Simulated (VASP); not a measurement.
**A VASP study of InBi (PBEsol): structure first, properties next**

How well does PBEsol reproduce what experiment finds for InBi? The cell is relaxed first, and properties follow on it. The steps: full relaxation (PBEsol), second relaxation, density, ELF and potential (PBEsol), bands along the symmetry lines (PBEsol), total and projected DOS (PBEsol), bands along the symmetry lines (PBEsol + SOC) and vibrations at Γ (PBEsol). The start is a cell from a database of measured crystal structures.

Method: PBEsol; plane waves and PAW (In_d, Bi_d), in the first sound run; inputs show where later runs differ, in VASP 6.6.1.

Experimental background.

For InBi, layered tetragonal (single crystal grown by modified horizontal Bridgman technique), “Extremely large magnetoresistance induced by hidden three-dimensional Dirac bands in nonmagnetic semimetal InBi” (2018, arxiv:1811.09383) gives, by single crystal X-ray diffraction: lattice constant c 4.776 Å.

The database entry behind the starting cell differs from later determinations by our own check (an axis about 1.4 % long against later determinations), so it need not match the best structure at ambient conditions.

## (1) The starting structure

Before any relaxation, the start is as follows. Symmetry: P4/nmm, No. 129, tetragonal system. The conventional cell has a = 4.959 Å, b = 4.959 Å, c = 4.840 Å, α = 90.00°, β = 90.00°, γ = 90.00°. Nearest to In lie 4 Bi at 3.12 Å. Nearest to Bi lie 4 In at 3.12 Å. Farther neighbours are not listed.

Structure file:

```cif
data_structure
_symmetry_space_group_name_H-M 'P4/nmm:1'
_symmetry_Int_Tables_number 129
_cell_length_a 4.9589
_cell_length_b 4.9589
_cell_length_c 4.8396
_cell_angle_alpha 90.000
_cell_angle_beta 90.000
_cell_angle_gamma 90.000
_cell_volume 119.01
loop_
_atom_site_label
_atom_site_type_symbol
_atom_site_symmetry_multiplicity
_atom_site_Wyckoff_symbol
_atom_site_fract_x
_atom_site_fract_y
_atom_site_fract_z
_atom_site_occupancy
In1 In 2 a 0.00000 0.00000 0.00000 1
Bi1 Bi 2 c 0.00000 0.50000 0.39180 1
```

## (2) Full relaxation (PBEsol)

The start need not lie at this functional's minimum. ISIF = 3 frees volume, shape and positions, and EDIFFG sets the threshold on forces and stress at which the search stops. PBEsol restores the gradient expansion of exchange and is tuned for the cells of solids.

INCAR reads:

```
SYSTEM = InBi
PREC = Accurate
ENCUT = 400
EDIFF = 1E-06
NELM = 100
ISMEAR = 1
SIGMA = 0.2
LREAL = .FALSE.
ALGO = Normal
GGA = PS
NBANDS = 34
LORBIT = 11
LWAVE = .FALSE.
LCHARG = .FALSE.
KPAR = 4
IBRION = 2
NSW = 60
ISIF = 3
EDIFFG = -0.01
```

POSCAR reads:

```
InBi
1.0
    4.9589000000      0.0000000000      0.0000000000
    0.0000000000      4.9589000000      0.0000000000
    0.0000000000      0.0000000000      4.8396000000
In Bi
2 2
Direct
    0.0000000000      0.0000000000      0.0000000000
    0.5000000000      0.5000000000      0.0000000000
    0.0000000000      0.5000000000      0.3918000000
    0.5000000000      0.0000000000      0.6082000000
```

KPOINTS reads:

```
Automatic mesh
0
Gamma
6 6 6
0 0 0
```

Potentials, in the order of the species: In_d and Bi_d (PBE family, release 64).

Launch:

```
mpirun -np 4 vasp_std
```

Log:

```text
[banner, memory and clock lines left out]
running    4 mpi-ranks, on    1 nodes
 distrk:  each k-point on    1 cores,    4 groups
 distr:  one band on    1 cores,    1 groups

 POSCAR found type information on POSCAR InBi
 POSCAR found :  2 types and       4 ions
|                                                                             |
|               ----> ADVICE to this user running VASP <----                  |
|                                                                             |
|     You enforced a specific xc type in the INCAR file but a different       |
|     [... a line on the potential file left out ...]
|     I HOPE YOU KNOW WHAT YOU ARE DOING!                                     |
|                                                                             |

 LDA part: xc-table for (Slater+PW92), standard interpolation
 POSCAR, INCAR and KPOINTS ok, starting setup
 FFT: planning ... GRIDC
 FFT: planning ... GRID_SOFT
 FFT: planning ... GRID
 WAVECAR not read
 entering main loop
       N       E                     dE             d eps       ncg     rms          rms(c)
DAV:   1     0.562783132459E+03    0.56278E+03   -0.24704E+04  2720   0.181E+03
DAV:   2     0.464404406005E+02   -0.51634E+03   -0.51055E+03  2722   0.489E+02
DAV:   3    -0.121047280954E+02   -0.58545E+02   -0.57830E+02  3218   0.196E+02
DAV:   4    -0.146318700291E+02   -0.25271E+01   -0.25209E+01  3262   0.442E+01
DAV:   5    -0.147634051120E+02   -0.13154E+00   -0.13153E+00  4430   0.847E+00    0.327E+00
DAV:   6    -0.146782588058E+02    0.85146E-01   -0.17369E-01  3238   0.524E+00    0.169E+00
DAV:   7    -0.146599948829E+02    0.18264E-01   -0.71636E-02  3558   0.276E+00    0.373E-01
DAV:   8    -0.146592519113E+02    0.74297E-03   -0.77947E-03  3730   0.916E-01    0.121E-01
DAV:   9    -0.146592380473E+02    0.13864E-04   -0.44939E-04  4126   0.174E-01    0.353E-02
DAV:  10    -0.146592343576E+02    0.36898E-05   -0.34471E-05  3534   0.570E-02    0.903E-03
DAV:  11    -0.146592337025E+02    0.65503E-06   -0.26404E-06  2334   0.116E-02
   1 F= -.14659234E+02 E0= -.14660510E+02  d E =-.146592E+02
 curvature:   0.00 expect dE= 0.000E+00 dE for cont linesearch  0.000E+00
 trial: gam= 0.00000 g(F)=  0.549E-04 g(S)=  0.188E-01 ort = 0.000E+00 (trialstep = 0.100E+01)
 search vector abs. value=  0.188E-01
 bond charge predicted
       N       E                     dE             d eps       ncg     rms          rms(c)
DAV:   1    -0.150957534665E+02   -0.43652E+00   -0.11795E+01  3404   0.442E+01    0.366E+00
DAV:   2    -0.147272778793E+02    0.36848E+00   -0.86215E-01  3256   0.130E+01    0.140E+00
DAV:   3    -0.146664997505E+02    0.60778E-01   -0.24479E-01  3698   0.634E+00    0.356E-01
DAV:   4    -0.146657095879E+02    0.79016E-03   -0.94489E-03  2924   0.776E-01    0.148E-01
DAV:   5    -0.146657441717E+02   -0.34584E-04   -0.13073E-03  3290   0.242E-01    0.841E-02
DAV:   6    -0.146658356521E+02   -0.91480E-04   -0.21052E-04  3514   0.102E-01    0.112E-02
DAV:   7    -0.146658383229E+02   -0.26708E-05   -0.13404E-05  3138   0.387E-02    0.495E-03
DAV:   8    -0.146658374609E+02    0.86198E-06   -0.14346E-06  1634   0.112E-02
   2 F= -.14665837E+02 E0= -.14667115E+02  d E =-.660376E-02
[...]
3 F= -.14666536E+02 E0= -.14667813E+02  d E =-.730253E-02
[...]
4 F= -.14667452E+02 E0= -.14668775E+02  d E =-.915307E-03
[...]
5 F= -.14668128E+02 E0= -.14669533E+02  d E =-.159172E-02
[...]
6 F= -.14668132E+02 E0= -.14669540E+02  d E =-.159596E-02
[...]
7 F= -.14668135E+02 E0= -.14669550E+02  d E =-.159909E-02
[...]
8 F= -.14668166E+02 E0= -.14669566E+02  d E =-.306360E-04
 ZBRENT: can't locate minimum, use default step
 trial-energy change:   -0.000031  1 .order   -0.000035   -0.000034   -0.000036
 step:   5.1807(harm=  5.1807)  dis= 0.00357  next Energy=   -14.668289 (dE=-0.153E-03)
 bond charge predicted
       N       E                     dE             d eps       ncg     rms          rms(c)
DAV:   1    -0.146690377954E+02   -0.87263E-03   -0.13389E-01  3738   0.244E+00    0.167E-01
DAV:   2    -0.146684367245E+02    0.60107E-03   -0.31586E-03  3802   0.660E-01    0.816E-02
DAV:   3    -0.146682289994E+02    0.20773E-03   -0.67047E-04  3566   0.321E-01    0.207E-02
DAV:   4    -0.146682296689E+02   -0.66953E-06   -0.83835E-05  3166   0.858E-02    0.991E-03
DAV:   5    -0.146682304909E+02   -0.82203E-06   -0.54261E-06  3058   0.208E-02
   9 F= -.14668230E+02 E0= -.14669581E+02  d E =-.951724E-04
 curvature:  -4.13 expect dE=-0.519E-04 dE for cont linesearch -0.390E-04
 trial: gam=-0.15876 g(F)=  0.502E-05 g(S)=  0.754E-05 ort = 0.159E-04 (trialstep = 0.207E+01)
 search vector abs. value=  0.818E-05
 reached required accuracy - stopping structural energy minimisation
```

The job ended after 41 s (4 MPI ranks of AMD EPYC 9R45, shared host; peak memory 0.87 GiB).

The logs omit lines about the potential files and the build; timing stands in the text.

OUTCAR, selected parts (step 2):

```text
ion  position               nearest neighbor table
   1  0.000  0.000  0.000-   3 3.12   4 3.12   3 3.12   4 3.12   2 3.51   2 3.51   2 3.51   2 3.51
                             4 3.85   4 3.85   3 3.85   3 3.85
   2  0.500  0.500  0.000-   3 3.12   4 3.12   4 3.12   3 3.12   1 3.51   1 3.51   1 3.51   1 3.51
                             4 3.85   4 3.85   3 3.85   3 3.85
   3  0.000  0.500  0.392-   1 3.12   2 3.12   1 3.12   2 3.12   4 3.66   4 3.66   4 3.66   4 3.66
                             2 3.85   1 3.85   2 3.85   1 3.85
   4  0.500  0.000  0.608-   1 3.12   2 3.12   2 3.12   1 3.12   3 3.66   3 3.66   3 3.66   3 3.66
                             1 3.85   2 3.85   1 3.85   2 3.85

  LATTYP: Found a simple tetragonal cell.
 ALAT       =     4.9589000000
 C/A-ratio  =     0.9759422453

 Subroutine GETGRP returns: Found 16 space group operations
 (whereof  8 operations were pure point group operations)

The static configuration has the point symmetry D_2d.
 The point group associated with its full space group is D_4h.

 Found     40 irreducible k-points:

   k-points           NKPTS =     40   k-points in BZ     NKDIM =     40   number of bands    NBANDS=     34

   dimension x,y,z NGX =    32 NGY =   32 NGZ =   32
   dimension x,y,z NGXF=    64 NGYF=   64 NGZF=   64

   ENCUT  =  400.0 eV  29.40 Ry    5.42 a.u.   8.09  8.09  7.89*2*pi/ulx,y,z

   NELECT =      56.0000    total number of electrons

 k-points in reciprocal lattice and weights: Automatic mesh
   0.00000000  0.00000000  0.00000000       0.005
   0.16666667  0.00000000  0.00000000       0.019
   0.33333333  0.00000000  0.00000000       0.019
   0.50000000  0.00000000  0.00000000       0.009
   0.16666667  0.16666667  0.00000000       0.019
   0.33333333  0.16666667  0.00000000       0.037
   0.50000000  0.16666667  0.00000000       0.019
   0.33333333  0.33333333  0.00000000       0.019
   0.50000000  0.33333333  0.00000000       0.019
[...]
0.50000000  0.33333333  0.50000000       0.019
   0.50000000  0.50000000  0.50000000       0.005

 average (electrostatic) potential at core
       1 -93.7854       2 -93.7854       3-103.2748       4-103.2748

 E-fermi :   7.1278

 k-point     1 :       0.0000    0.0000    0.0000
  band No.  band energies     occupation
    ...
     23       2.5656      2.00000
     24       3.7654      2.00000
     25       3.7654      2.00000
     26       4.5100      2.00000
     27       4.9733      2.00000
     28       7.9498     -0.00000
     29       8.3540     -0.00000
     30       8.3540     -0.00000
     31      10.3301     -0.00000
     32      10.3301     -0.00000
    ...

 k-point     2 :       0.1667    0.0000    0.0000
  band No.  band energies     occupation
    ...
     24       2.8857      2.00000
     25       3.9685      2.00000
     26       4.9733      2.00000
     27       6.0803      2.00000
     28       6.7718      2.03039
     29       7.7947     -0.00003
     30       9.2352     -0.00000
     31       9.2925     -0.00000
     32      10.3053     -0.00000
     33      10.5124     -0.00000
    ...

 k-point     3 :       0.3333    0.0000    0.0000
  band No.  band energies     occupation
    ...
     24       2.6313      2.00000
     25       4.5600      2.00000
     26       5.1169      2.00000
     27       5.7081      2.00000
     28       6.6441      2.00330
     29       8.1946     -0.00000
     30       8.4733     -0.00000
     31       9.1323     -0.00000
     32      10.1452     -0.00000
     33      11.0391     -0.00000
    ...

  Total        0.0117677      0.0117677     -0.0186508      0.0000000     -0.0000000      0.0000000
  in kB        0.1617164      0.1617164     -0.2563069      0.0000000     -0.0000000      0.0000000
  external PRESSURE =       0.0223753 kB  Pullay stress =       0.0000000 kB

  energy-cutoff  :      400.00
  volume of cell :      116.59
      direct lattice vectors                 reciprocal lattice vectors
     4.904193835 -0.000000000 -0.000000000     0.203907112 -0.000000000 -0.000000000
    -0.000000000  4.904193835 -0.000000000    -0.000000000  0.203907112 -0.000000000
     0.000000000  0.000000000  4.847451840     0.000000000  0.000000000  0.206293953

 POSITION                                       TOTAL-FORCE (eV/Angst)
 -----------------------------------------------------------------------------------
      0.00000     -0.00000     -0.00000        -0.000000      0.000000      0.000000
      2.45210      2.45210     -0.00000         0.000000     -0.000000      0.000000
      0.00000      2.45210      1.91316         0.000000      0.000000      0.007215
      2.45210      0.00000      2.93429        -0.000000     -0.000000     -0.007215
 -----------------------------------------------------------------------------------
    total drift:                                0.000000     -0.000000      0.000000

  FREE ENERGIE OF THE ION-ELECTRON SYSTEM (eV)
  ---------------------------------------------------
  free  energy   TOTEN  =       -14.6682304909 eV

  energy  without entropy=      -14.6722819933  energy(sigma->0) =      -14.66958099

 reached required accuracy - stopping structural energy minimisation

 total charge
# of ion       s       p       d       tot
------------------------------------------
    1        0.973   0.517   9.857  11.347
    2        0.973   0.517   9.857  11.347
    3        1.531   1.352   9.914  12.797
    4        1.531   1.352   9.914  12.797
--------------------------------------------------
tot          5.007   3.737  39.542  48.286

[... 3 further parts left out ...]
```

CONTCAR:

```
InBi
   1.00000000000000
     4.9041938348091723   -0.0000000000000000   -0.0000000000000000
    -0.0000000000000000    4.9041938348091723   -0.0000000000000000
     0.0000000000000000    0.0000000000000000    4.8474518398536075
  In              Bi
     2     2
Direct
     0.0000000000000000    0.0000000000000000    0.0000000000000000
     0.5000000000000000    0.5000000000000000    0.0000000000000000
     0.0000000000000000    0.5000000000000000    0.3946734829348590
     0.5000000000000000    0.0000000000000000    0.6053265170651408
```

The k-mesh is coarse for a metal. The PAW data sets were made with PBE, which is usual practice but a small mismatch for other functionals. The run keeps the 16 symmetry operations of its start, so it cannot find a distortion of lower symmetry.

Relaxation path:

| step | energy less that of the first step (eV) | largest force (eV/Å) | pressure (GPa) | volume (Å³) |
| --- | --- | --- | --- | --- |
| 1 | 0.0000 | 0.0239 | -0.93 | 119.01 |
| 2 | -0.0066 | 0.0862 | 0.37 | 116.06 |
| 3 | -0.0073 | 0.0721 | 0.06 | 116.73 |
| 4 | -0.0082 | 0.0498 | 0.03 | 116.74 |
| 5 | -0.0089 | 0.0163 | -0.01 | 116.74 |
| 6 | -0.0089 | 0.0145 | -0.01 | 116.74 |
| 7 | -0.0089 | 0.0122 | -0.01 | 116.74 |
| 8 | -0.0089 | 0.0104 | -0.01 | 116.70 |
| 9 | -0.0090 | 0.0072 | 0.00 | 116.59 |

| conventional cell, symmetrised | before | after | change |
| --- | --- | --- | --- |
| a (Å) | 4.959 | 4.904 | -1.1 % |
| b (Å) | 4.959 | 4.904 | -1.1 % |
| c (Å) | 4.840 | 4.847 | +0.2 % |
| volume (Å³/atom) | 29.75 | 29.15 | -2.0 % |

The atoms that moved most (Å, as changes of fractional coordinates times the final cell):

| atom | dx | dy | dz | length |
| --- | --- | --- | --- | --- |
| Bi3 | 0.000 | 0.000 | 0.014 | 0.014 |
| Bi4 | 0.000 | 0.000 | -0.014 | 0.014 |

Final coordinates:

```xyz
4
Lattice="4.9042 0.0000 0.0000 0.0000 4.9042 0.0000 0.0000 0.0000 4.8475" Properties=species:S:1:pos:R:3 pbc="T T T"
In    0.0000    0.0000    0.0000
In    2.4521    2.4521    0.0000
Bi    0.0000    2.4521    1.9132
Bi    2.4521    0.0000    2.9343
```

Numbers from this step:

```
electrons                       : 56
bands                           : 34
irreducible k-points            : 40
symmetry operations             : 16
free energy (TOTEN)             : -14.67 eV
energy at zero smearing         : -14.67 eV
Fermi energy                    : 7.128 eV
pressure                        : 0.002238 GPa
metallic                        : yes
SCF cycles over all ionic steps : 56
```

It ends with a largest force of 0.007 eV/Å and a pressure of 0.00 GPa. The volume lies -2.0 % from that of the database's start, which holds the thermal and zero-point expansion of its experiment.

[end of part 1 of 5]

[Lines on the potential files, build, host, timing and source positions are cut from VASP's logs without a mark.]

[Logs are printed without paths, hosts, clocks, repeated set-up lines and the standing remarks that a program may print on its own settings, such as how far it seeks lower states.]

[Hosts, paths, dates, database ids (printed as entryN), source tags and the programs' standing remarks are cut or masked in the printed files.]

[A measured line is paired with the nearest computed mode of its activity, which favours agreement.]

[In band tables of VASP the shares of atoms and orbitals are scaled to a sum of 1 inside the atoms' spheres.]
